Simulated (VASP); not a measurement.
# DyAs (Fm-3m) in VASP: single point with PBEsol

Aim: the single point of DyAs with PBEsol.

Everything below comes from runs of VASP 6.6.1. Logs are shortened: lines on timing, memory, paths and dates and some standing lists are left out, and cuts for length are marked.

### 1 The cell of the first run

The structure is cubic, space group Fm-3m (No. 225). The conventional cell has a = 5.780 Å, b = 5.780 Å, c = 5.780 Å, α = 90.00°, β = 90.00°, γ = 90.00°. Within 3.8 Å of Dy (site symmetry m-3m) lie 6 As at 2.89 Å. Within 3.8 Å of As (site symmetry m-3m) lie 6 Dy at 2.89 Å.

### 2 Single point, PBEsol, collinear spin, ferromagnetic start

The input, INCAR:

```
ALGO     = Normal         # electronic algorithm
EDIFF    = 1E-6           # SCF threshold, eV
ENCUT    = 600            # plane-wave cutoff, eV
GGA      = PS             # functional
GGA_COMPAT= False        
ISIF     = 2              # what is computed and relaxed
ISMEAR   = -1             # smearing method
ISPIN    = 2              # spin polarisation
LASPH    = True           # aspherical terms in the spheres
LCHARG   = False          # write CHGCAR
LMAXMIX  = 6              # l up to which the mixer works
LORBIT   = 11             # projections on sites
LREAL    = False          # projectors in reciprocal space
LWAVE    = False          # write WAVECAR
MAGMOM   = 5 0            # initial moments
NBANDS   = 24             # bands
NELM     = 200            # most SCF steps
PREC     = Accurate       # precision mode
SIGMA    = 0.1            # smearing width, eV
```

The input, KPOINTS:

```
k-points
0
Gamma
  8 8 8
```

The input, POSCAR:

```
DyAs
1.0
    0.0000000000      2.8900000000      2.8900000000
    2.8900000000      0.0000000000      2.8900000000
    2.8900000000      2.8900000000      0.0000000000
Dy As
1 1
Direct
    0.0000000000      0.0000000000      0.0000000000
    0.5000000000      0.5000000000      0.5000000000
```

Potentials or basis: VASP PAW PBE potentials, release 64 (Dy, As).

Run with:

```bash
> cat potpaw_PBE.64/Dy/POTCAR potpaw_PBE.64/As/POTCAR > POTCAR
> mpirun -np 1 vasp_std > vasp.out
```

OUTCAR:

```text
EDIFF = 1E-6
   ENCUT = 600
   GGA = PS
   ISIF = 2
   ISMEAR = -1
   ISPIN = 2
   LASPH = True
   LORBIT = 11
   LREAL = False
   NELM = 200
   PREC = Accurate

 ion  position               nearest neighbor table
   1  0.000  0.000  0.000-   2 2.89   2 2.89   2 2.89   2 2.89   2 2.89   2 2.89
   2  0.500  0.500  0.500-   1 2.89   1 2.89   1 2.89   1 2.89   1 2.89   1 2.89

  LATTYP: Found a face centered cubic cell.
 ALAT       =     5.7800000000

  Lattice vectors:

 A1 = (   0.0000000000,   2.8900000000,   2.8900000000)
 A2 = (   2.8900000000,   0.0000000000,   2.8900000000)
 A3 = (   2.8900000000,   2.8900000000,   0.0000000000)

Analysis of symmetry for initial positions (statically):
=====================================================================
 Subroutine PRICEL returns:
 Original cell was already a primitive cell.

 Routine SETGRP: Setting up the symmetry group for a
 face centered cubic supercell.

 Subroutine GETGRP returns: Found 48 space group operations
 (whereof 48 operations were pure point group operations)
 out of a pool of 48 trial point group operations.

The static configuration has the point symmetry O_h .

Analysis of symmetry for dynamics (positions and initial velocities):
=====================================================================
 Subroutine PRICEL returns:
 Original cell was already a primitive cell.

 Routine SETGRP: Setting up the symmetry group for a
 face centered cubic supercell.

 Subroutine GETGRP returns: Found 48 space group operations
 (whereof 48 operations were pure point group operations)
 out of a pool of 48 trial point group operations.

The dynamic configuration has the point symmetry O_h .

Analysis of structural, dynamic, and magnetic symmetry:
=====================================================================
 Subroutine PRICEL returns:
 Original cell was already a primitive cell.

 Routine SETGRP: Setting up the symmetry group for a
 face centered cubic supercell.

 Subroutine GETGRP returns: Found 48 space group operations
 (whereof 48 operations were pure point group operations)
 out of a pool of 48 trial point group operations.

The overall configuration has the point symmetry O_h .

 Subroutine INISYM returns: Found 48 space group operations
 (whereof 48 operations are pure point group operations),
 and found     1 'primitive' translations

[... 117 lines left out ...]
  Thomas-Fermi vector in A             =   2.444898
   LORBIT       =     11    0 simple, 1 ext, 2 COOP (PROOUT), +10 PAW based schemes
   GGA     = PS    functional components
   LHFCALC =     F    Hartree Fock is set to
   AEXX    =    0.0000 exact exchange contribution
   IVDW    =     0    specifies the selected vdW correction
   LEPSILON=     F    determine dielectric tensor
   LRPA    =     F    only Hartree local field effects (RPA)
 spin polarized calculation
  energy-cutoff  :      600.00
  volume of cell :       48.28
 maximum number of plane-waves:      1639
 NGX is ok and might be reduce to    36
   NGX = 17   NGY = 17   NGZ = 17

 number of electron      25.0000000 magnetization       4.8704869

 Free energy of the ion-electron system (eV)
  ---------------------------------------------------
  ext. energy  EPLUGINS =         0.00000000
  ---------------------------------------------------
  free energy    TOTEN  =       -16.21155142 eV

  energy without entropy =      -16.01134582  energy(sigma->0) =      -16.11144862

 E-fermi :   3.2772     XC(G=0): -10.5986

 val. band max:        3.2750597097   @ k =   0.2500   0.2500   0.0000
 cond. band min:       3.2915937970   @ k =  -0.2500   0.3750   0.1250
 fundamental gap:      0.0165340874
 Fermi energy:         3.2771995808

 spin component 1

 k-point     1 :       0.0000    0.0000    0.0000
  band No.  band energies     occupation
      1     -43.5101      1.00000
      2     -19.1719      1.00000
      3     -19.1719      1.00000
      4     -19.1719      1.00000
      5      -7.5004      1.00000
      6      -0.5098      1.00000
[... 637 lines left out ...]
     23      13.5183      0.00000
     24      13.8369      0.00000

 [... further k-points ...]

 spin component 2

 k-point     1 :       0.0000    0.0000    0.0000
  band No.  band energies     occupation
      1     -41.3999      1.00000
      2     -17.6621      1.00000
      3     -17.6621      1.00000
      4     -17.6621      1.00000
      5      -7.4400      1.00000
      6       3.0030      0.93944
[... 637 lines left out ...]
     23      13.9205      0.00000
     24      14.2241      0.00000

 [... further k-points ...]

------------------------ aborting loop because EDIFF is reached ----------------------------------------

  FORCE on cell =-STRESS in cart. coord.  units (eV):
  Direction    XX          YY          ZZ          XY          YZ          ZX
  --------------------------------------------------------------------------------------
  -------------------------------------------------------------------------------------
  Total       -0.2623888     -0.2623888     -0.2623888      0.0000000     -0.0000000      0.0000000
  in kB       -8.7082810     -8.7082810     -8.7082810      0.0000000     -0.0000000      0.0000000
  external PRESSURE =      -8.7082810 kB  Pullay stress =       0.0000000 kB

 VOLUME and BASIS-vectors are now :
 -----------------------------------------------------------------------------
  energy-cutoff  :      600.00
  volume of cell :       48.28
      direct lattice vectors                 reciprocal lattice vectors
     0.000000000  2.890000000  2.890000000    -0.173010381  0.173010381  0.173010381
     2.890000000  0.000000000  2.890000000     0.173010381 -0.173010381  0.173010381
     2.890000000  2.890000000  0.000000000     0.173010381  0.173010381 -0.173010381

 POSITION                                       TOTAL-FORCE (eV/Angst)
 -----------------------------------------------------------------------------------
      0.00000      0.00000      0.00000         0.000000     -0.000000      0.000000
      2.89000      2.89000      2.89000         0.000000      0.000000     -0.000000
 -----------------------------------------------------------------------------------
    total drift:                               -0.000000      0.000000      0.000000

  FREE ENERGIE OF THE ION-ELECTRON SYSTEM (eV)
  ---------------------------------------------------
  free  energy   TOTEN  =       -16.2115514186 eV

  energy  without entropy=      -16.0113458150  energy(sigma->0) =      -16.11144862

 total charge

# of ion       s       p       d       f       tot
--------------------------------------------------
    1        2.091   5.844   0.578   9.160  17.672
    2        1.214   1.643   0.015   0.000   2.872
--------------------------------------------------
tot          3.305   7.487   0.593   9.160  20.544

 magnetization (x)

# of ion       s       p       d       f       tot
--------------------------------------------------
    1        0.005  -0.050   0.053   4.734   4.741
    2       -0.003  -0.004   0.002   0.000  -0.005
--------------------------------------------------
tot          0.002  -0.054   0.054   4.734   4.735
```

OSZICAR:

```text
N       E                     dE             d eps       ncg     rms          rms(c)
DAV:   1     0.143928331610E+03    0.14393E+03   -0.97149E+03  4056   0.598E+03
DAV:   2     0.443913025950E+01   -0.13949E+03   -0.12607E+03  3960   0.511E+02
DAV:   3    -0.141464525900E+02   -0.18586E+02   -0.18161E+02  4056   0.103E+02
DAV:   4    -0.163585966669E+02   -0.22121E+01   -0.21852E+01  5200   0.237E+01
[... 25 lines left out ...]
DAV:  30    -0.162116094589E+02   -0.37508E-04   -0.11949E-05  4072   0.148E-01    0.109E-01
DAV:  31    -0.162115879167E+02    0.21542E-04   -0.46154E-06  3536   0.913E-02    0.104E-01
DAV:  32    -0.162115494378E+02    0.38479E-04   -0.31587E-05  3680   0.240E-01    0.530E-02
DAV:  33    -0.162115511995E+02   -0.17617E-05   -0.90149E-06  4808   0.665E-02    0.136E-02
DAV:  34    -0.162115514186E+02   -0.21906E-06   -0.10763E-06  2656   0.962E-03
   1 F= -.16211551E+02 E0= -.16111449E+02  d E =-.200206E+00  mag=     4.8705
```

stdout:

```text
POSCAR found type information on POSCAR DyAs
 POSCAR found :  2 types and       2 ions
 scaLAPACK will be used
 -----------------------------------------------------------------------------
|                                                                             |
|                                                                             |
|     You enforced a specific xc type in the INCAR file but a different       |
|     I HOPE YOU KNOW WHAT YOU ARE DOING!                                     |
|                                                                             |
 -----------------------------------------------------------------------------

 LDA part: xc-table for (Slater+PW92), standard interpolation
 POSCAR, INCAR and KPOINTS ok, starting setup
 FFT: planning ... GRIDC
 FFT: planning ... GRID_SOFT
 FFT: planning ... GRID
 WAVECAR not read
 entering main loop
```

Wall time 7.6 min (1 thread of Intel Xeon 8481C, shared host); peak memory 0.29 GiB.

What came out:

```
Free energy                                           : -16.2116 eV
Pressure                                              : -0.9 GPa
Net moment                                            : 4.87 μB per cell
Site moments                                          : Dy +4.74; As -0.01 μB
Valence electrons inside the program's atomic spheres : Dy 17.67; As 2.87
```

Levels at points of the mesh, in eV from the Fermi level:
Spin up:
```csv
k point,band 13,band 14,band 15,band 16,band 17,band 18
"(0.00, 0.00, 0.00)",1.08,1.08,1.08,1.84,1.84,1.84
"(0.50, 0.00, 0.00)",-3.06,-1.72,-1.72,4.27,4.49,4.49
"(0.50, 0.50, 0.00)",-2.35,-0.15,-0.15,-0.15,3.89,4.26
```
Spin down:
```tsv
k point	band 8	band 9	band 10	band 11	band 12	band 13	band 14	band 15
(0.00, 0.00, 0.00)	-0.27	-0.06	-0.06	-0.06	0.62	1.80	1.80	1.80
(0.50, 0.00, 0.00)	-1.57	-0.15	-0.15	-0.05	0.38	0.45	0.45	0.73
(0.50, 0.50, 0.00)	-0.75	-0.14	0.12	0.14	0.14	0.43	0.75	0.87
```

Caveat: the magnetic or orbital state may not be the lowest; the PAW data sets were made with another functional, which shifts forces and pressure a little; spin-orbit coupling is left out, which moves the levels of the heavy elements; semilocal functionals describe open f shells poorly, which spoils levels, moments and volumes. The state reached can hang on the start; a lower one may exist.
